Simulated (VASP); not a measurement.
# NaLiICl (Pmmm) in VASP: notebook

The runs below take NaLiICl through single point, with PBEsol.

All numbers are computed with VASP 6.6.1; they aren't measurements. Logs are shortened: lines on timing, memory, paths and dates and some standing lists are left out, and cuts for length are marked.

**1. The cell of the first run**

The structure is orthorhombic, space group Pmmm (No. 47). Conventional cell: a = 3.877 Å, b = 4.306 Å, c = 6.215 Å, α = 90.00°, β = 90.00°, γ = 90.00°. Within 3.9 Å of Na (site symmetry mmm) lie 4 Cl at 2.90 Å and 2 I at 3.11 Å and 2 Na at 3.88 Å. Li (site symmetry mmm) has 4 I at 2.90 Å and 2 Cl at 3.11 Å and 2 Li at 3.88 Å within 3.9 Å. I (site symmetry mmm) has 4 Li at 2.90 Å and 2 Na at 3.11 Å and 2 I at 3.88 Å within 3.9 Å. Within 3.9 Å of Cl (site symmetry mmm) lie 4 Na at 2.90 Å and 2 Li at 3.11 Å and 2 Cl at 3.88 Å.

**2. Single point, PBEsol (strain +0.0525 x Voigt [1, -1, 0, 0, 0, 0])**

Contents of INCAR:

```
PREC = Accurate
ENCUT = 520
EDIFF = 1E-6
ISMEAR = 0
SIGMA = 0.05
LREAL = False
LASPH = True
NELM = 60
ALGO = Normal
ISIF = 2
LWAVE = False
LCHARG = False
GGA = PS
NBANDS = 20
```

Contents of KPOINTS:

```
regular mesh
0
Gamma
  6 6 4
```

Contents of POSCAR:

```
NaLiICl
1.0
    4.3064468900      0.0000000000      0.0000000000
    0.0000000000      3.8768251100      0.0000000000
    0.0000000000      0.0000000000      6.2153440000
Na Li I Cl
1 1 1 1
Direct
    0.5000000000      0.5000000000      0.5000000000
    0.0000000000      0.0000000000      0.0000000000
    0.5000000000      0.5000000000      0.0000000000
    0.0000000000      0.0000000000      0.5000000000
```

Potentials or basis: VASP PAW PBE potentials, release 64 (Na_pv, Li_sv, I, Cl).

On the command line:

```sh
$ cat potpaw_PBE.64/Na_pv/POTCAR potpaw_PBE.64/Li_sv/POTCAR potpaw_PBE.64/I/POTCAR potpaw_PBE.64/Cl/POTCAR > POTCAR
$ mpirun -np 1 vasp_std > vasp.out
```

OUTCAR:

```text
PREC = Accurate
   ENCUT = 520
   EDIFF = 1E-6
   ISMEAR = 0
   LREAL = False
   LASPH = True
   NELM = 60
   ISIF = 2
   GGA = PS

 ion  position               nearest neighbor table
   1  0.500  0.500  0.500-   3 3.11   3 3.11
   2  0.000  0.000  0.000-   3 2.90   3 2.90   3 2.90   3 2.90
   3  0.500  0.500  0.000-   2 2.90   2 2.90   2 2.90   2 2.90   1 3.11   1 3.11
   4  0.000  0.000  0.500-

  LATTYP: Found a simple orthorhombic cell.
 ALAT       =     3.8768251100
 B/A-ratio  =     1.1108179420
 C/A-ratio  =     1.6032046388

  Lattice vectors:

 A1 = (   0.0000000000,  -3.8768251100,   0.0000000000)
 A2 = (   4.3064468900,   0.0000000000,   0.0000000000)
 A3 = (   0.0000000000,   0.0000000000,   6.2153440000)

Analysis of symmetry for initial positions (statically):
=====================================================================
 Subroutine PRICEL returns:
 Original cell was already a primitive cell.

 Routine SETGRP: Setting up the symmetry group for a
 simple orthorhombic supercell.

 Subroutine GETGRP returns: Found  8 space group operations
 (whereof  8 operations were pure point group operations)
 out of a pool of  8 trial point group operations.

The static configuration has the point symmetry D_2h.

Analysis of symmetry for dynamics (positions and initial velocities):
=====================================================================
 Subroutine PRICEL returns:
 Original cell was already a primitive cell.

 Routine SETGRP: Setting up the symmetry group for a
 simple orthorhombic supercell.

 Subroutine GETGRP returns: Found  8 space group operations
 (whereof  8 operations were pure point group operations)
 out of a pool of  8 trial point group operations.

The dynamic configuration has the point symmetry D_2h.

 Subroutine INISYM returns: Found  8 space group operations
 (whereof  8 operations are pure point group operations),
 and found     1 'primitive' translations

----------------------------------------------------------------------------------------

                                     Primitive cell

  volume of cell :     103.7673

  direct lattice vectors                    reciprocal lattice vectors
     4.306446890  0.000000000  0.000000000     0.232209992  0.000000000  0.000000000
     0.000000000  3.876825110  0.000000000     0.000000000  0.257943026  0.000000000
     0.000000000  0.000000000  6.215344000     0.000000000  0.000000000  0.160892140

  length of vectors
     4.306446890  3.876825110  6.215344000     0.232209992  0.257943026  0.160892140

  position of ions in fractional coordinates (direct lattice)
     0.500000000  0.500000000  0.500000000
     0.000000000  0.000000000  0.000000000
     0.500000000  0.500000000  0.000000000
     0.000000000  0.000000000  0.500000000

  ion indices of the primitive-cell ions
   primitive index   ion index
                 1           1
                 2           2
                 3           3
                 4           4

----------------------------------------------------------------------------------------

 KPOINTS: regular mesh

Automatic generation of k-mesh.
 Grid dimensions read from file:
 generate k-points for:    6    6    4

 Generating k-lattice:

  Cartesian coordinates                     Fractional coordinates (reciprocal lattice)
     0.038701665  0.000000000  0.000000000     0.166666667  0.000000000  0.000000000
     0.000000000  0.042990504  0.000000000     0.000000000  0.166666667  0.000000000
     0.000000000  0.000000000  0.040223035     0.000000000  0.000000000  0.250000000

  Length of vectors
     0.038701665  0.042990504  0.040223035

  Shift w.r.t. Gamma in fractional coordinates (k-lattice)
     0.000000000  0.000000000  0.000000000

 Subroutine IBZKPT returns following result:
 ===========================================

 Found     48 irreducible k-points:

 Following reciprocal coordinates:
            Coordinates               Weight
  0.000000  0.000000  0.000000      1.000000
  0.166667  0.000000  0.000000      2.000000
  0.333333  0.000000  0.000000      2.000000
  0.500000  0.000000  0.000000      1.000000
  0.000000  0.166667  0.000000      2.000000
  0.166667  0.166667  0.000000      4.000000
[... 16 lines left out ...]
  0.333333  0.166667  0.250000      8.000000
  0.500000  0.166667  0.250000      4.000000
 [... further k-points ...]
   k-points           NKPTS =     48   k-points in BZ     NKDIM =     48   number of bands    NBANDS=     20
   number of dos      NEDOS =    301   number of ions     NIONS =      4
   total plane-waves  NPLWV =  46080
   dimension x,y,z NGX =    32 NGY =   30 NGZ =   48
   dimension x,y,z NGXF=    64 NGYF=   60 NGZF=   96
   ions per type =               1   1   1   1
   NGX,Y,Z   is equivalent  to a cutoff of  12.35, 12.86, 12.84 a.u.
   NGXF,Y,Z  is equivalent  to a cutoff of  24.71, 25.73, 25.68 a.u.
 SYSTEM =  unknown system
   PREC   = accura    normal or accurate (medium, high low for compatibility)
   ISTART =      0    job   : 0-new  1-cont  2-samecut
   ICHARG =      2    charge: 1-file 2-atom 10-const
   ISPIN  =      1    spin polarized calculation?
   LNONCOLLINEAR =      F non collinear calculations
   LSORBIT =      F    spin-orbit coupling
   LASPH  =      T    aspherical Exc in radial PAW
   ENCUT  =  520.0 eV  38.22 Ry    6.18 a.u.   8.01  7.21 11.56*2*pi/ulx,y,z
   NELM   =     60;   NELMIN=  2; NELMDL= -5     # of ELM steps
   EDIFF  = 0.1E-05   stopping-criterion for ELM
   LREAL  =      F    real-space projection
   EDIFFG = 0.1E-04   stopping-criterion for IOM
   NSW    =      0    number of steps for IOM
   IBRION =     -1    ionic relax: 0-MD 1-quasi-New 2-CG
   NFREE  =      0    steps in history (QN), initial steepest desc. (CG)
   ISIF   =      2    stress and relaxation
   ISYM   =      2    0-nonsym 1-usesym 2-fastsym
   POTIM  = 0.5000    time-step for ionic-motion
   TEBEG  =    0.0;   TEEND  =   0.0 temperature during run
   PSTRESS=    0.0 pullay stress
   NELECT =      24.0000    total number of electrons
   NUPDOWN=      -1.0000    fix difference up-down
   EMIN   =  10.00;   EMAX   =-10.00  energy-range for DOS
   EFERMI =   0.00;   METHOD = LEGACY
   ISMEAR =     0;   SIGMA  =   0.05  broadening in eV -4-tet -1-fermi 0-gaus
   EFERMI_NEDOS =   21; number of points for ismear=-14 and -15
   IALGO  =     38    algorithm
   IMIX   =      4    mixing-type and parameters
     AMIX     =   0.40;   BMIX     =  1.00
     AMIX_MAG =   1.60;   BMIX_MAG =  1.00
  volume/ion in A,a.u.               =      25.94       175.06
  Fermi-wavevector in a.u.,A,eV,Ry     =   1.004905  1.898995 13.739632  1.009834
  Thomas-Fermi vector in A             =   2.137551
   LORBIT       =      0    0 simple, 1 ext, 2 COOP (PROOUT), +10 PAW based schemes
   GGA     = PS    functional components
   LHFCALC =     F    Hartree Fock is set to
   AEXX    =    0.0000 exact exchange contribution
   IVDW    =     0    specifies the selected vdW correction
   LEPSILON=     F    determine dielectric tensor
   LRPA    =     F    only Hartree local field effects (RPA)
 non-spin polarized calculation
 Gauss-broadening in eV      SIGMA  =   0.05
  energy-cutoff  :      520.00
  volume of cell :      103.77
 maximum number of plane-waves:      2814
   NGX = 17   NGY = 15   NGZ = 23

 number of electron      24.0000000 magnetization

 Free energy of the ion-electron system (eV)
  ---------------------------------------------------
  ext. energy  EPLUGINS =         0.00000000
  ---------------------------------------------------
  free energy    TOTEN  =       -12.88604883 eV

  energy without entropy =      -12.88604883  energy(sigma->0) =      -12.88604883

 E-fermi :   1.4440     XC(G=0):  -8.1126

 val. band max:        1.1446557725   @ k =   0.5000   0.0000   0.5000
 cond. band min:       4.7347840153   @ k =   0.0000   0.0000   0.0000
 fundamental gap:      3.5901282427
 Fermi energy:         1.4439899843

 k-point     1 :       0.0000    0.0000    0.0000
  band No.  band energies     occupation
      1     -43.7876      2.00000
      2     -21.0228      2.00000
      3     -20.9871      2.00000
      4     -20.9695      2.00000
      5     -12.2545      2.00000
      6     -10.5838      2.00000
[... 12 lines left out ...]
     19      10.8735      0.00000
     20      11.6016      0.00000

 k-point     2 :       0.1667    0.0000    0.0000
  band No.  band energies     occupation
      1     -43.7877      2.00000
      2     -21.0227      2.00000
      3     -20.9869      2.00000
      4     -20.9716      2.00000
      5     -12.2304      2.00000
      6     -10.5548      2.00000
[... 12 lines left out ...]
     19      10.2256      0.00000
     20      11.0556      0.00000

 k-point     3 :       0.3333    0.0000    0.0000
  band No.  band energies     occupation
      1     -43.7876      2.00000
      2     -21.0225      2.00000
      3     -20.9865      2.00000
      4     -20.9757      2.00000
      5     -12.1814      2.00000
      6     -10.4951      2.00000
[... 12 lines left out ...]
     19      10.0498      0.00000
     20      11.1122      0.00000

 k-point     4 :       0.5000    0.0000    0.0000
  band No.  band energies     occupation
      1     -43.7876      2.00000
      2     -21.0223      2.00000
      3     -20.9864      2.00000
      4     -20.9777      2.00000
      5     -12.1564      2.00000
      6     -10.4645      2.00000
[... 429 lines left out ...]
 k-point    23 :       0.3333    0.1667    0.2500
  band No.  band energies     occupation
      1     -43.7875      2.00000
      2     -21.0224      2.00000
      3     -20.9903      2.00000
      4     -20.9746      2.00000
      5     -12.1501      2.00000
      6     -10.3999      2.00000
[... 12 lines left out ...]
     19      10.0418      0.00000
     20      10.7589      0.00000

 k-point    24 :       0.5000    0.1667    0.2500
  band No.  band energies     occupation
      1     -43.7875      2.00000
      2     -21.0223      2.00000
      3     -20.9900      2.00000
      4     -20.9764      2.00000
      5     -12.1309      2.00000
      6     -10.3609      2.00000
[... 12 lines left out ...]
     19      10.2299      0.00000
     20      10.5467      0.00000

 [... further k-points ...]

------------------------ aborting loop because EDIFF is reached ----------------------------------------

  FORCE on cell =-STRESS in cart. coord.  units (eV):
  Direction    XX          YY          ZZ          XY          YZ          ZX
  --------------------------------------------------------------------------------------
  -------------------------------------------------------------------------------------
  Total       -1.6321669      0.5639132     -0.7142703      0.0000000      0.0000000      0.0000000
  in kB      -25.2008196      8.7068766    -11.0284041      0.0000000      0.0000000      0.0000000
  external PRESSURE =      -9.1741157 kB  Pullay stress =       0.0000000 kB

 VOLUME and BASIS-vectors are now :
 -----------------------------------------------------------------------------
  energy-cutoff  :      520.00
  volume of cell :      103.77
      direct lattice vectors                 reciprocal lattice vectors
     4.306446890  0.000000000  0.000000000     0.232209992  0.000000000  0.000000000
     0.000000000  3.876825110  0.000000000     0.000000000  0.257943026  0.000000000
     0.000000000  0.000000000  6.215344000     0.000000000  0.000000000  0.160892140

 POSITION                                       TOTAL-FORCE (eV/Angst)
 -----------------------------------------------------------------------------------
      2.15322      1.93841      3.10767         0.000000      0.000000      0.000000
      0.00000      0.00000      0.00000         0.000000      0.000000      0.000000
      2.15322      1.93841      0.00000         0.000000      0.000000      0.000000
      0.00000      0.00000      3.10767         0.000000      0.000000      0.000000
 -----------------------------------------------------------------------------------
    total drift:                                0.000000     -0.000000     -0.000000

  FREE ENERGIE OF THE ION-ELECTRON SYSTEM (eV)
  ---------------------------------------------------
  free  energy   TOTEN  =       -12.8860488336 eV

  energy  without entropy=      -12.8860488336  energy(sigma->0) =      -12.88604883
```

Run time: 55 s. Hardware: 1 thread of Intel Xeon Platinum 8488C (Sapphire Rapids), shared host; peak memory 0.27 GiB.

Results:

| Quantity | Value |
| --- | --- |
| Free energy | -12.8860 eV |
| Band gap on the k mesh | 3.59 eV (least direct gap 3.81 eV) |

Caveat: the cell differs from its parent crystal (strain +0.0525 x Voigt [1, -1, 0, 0, 0, 0]); the cutoff is under 1.25 times the usual one of these potentials, so pressure, stress and relaxed cells hold a basis-set (Pulay) error; the PAW data sets were made with another functional, which shifts forces and pressure a little; spin-orbit coupling is left out, which moves the levels of the heavy elements. A k mesh can miss the band edges.

(Continued in part 2 of 2.)
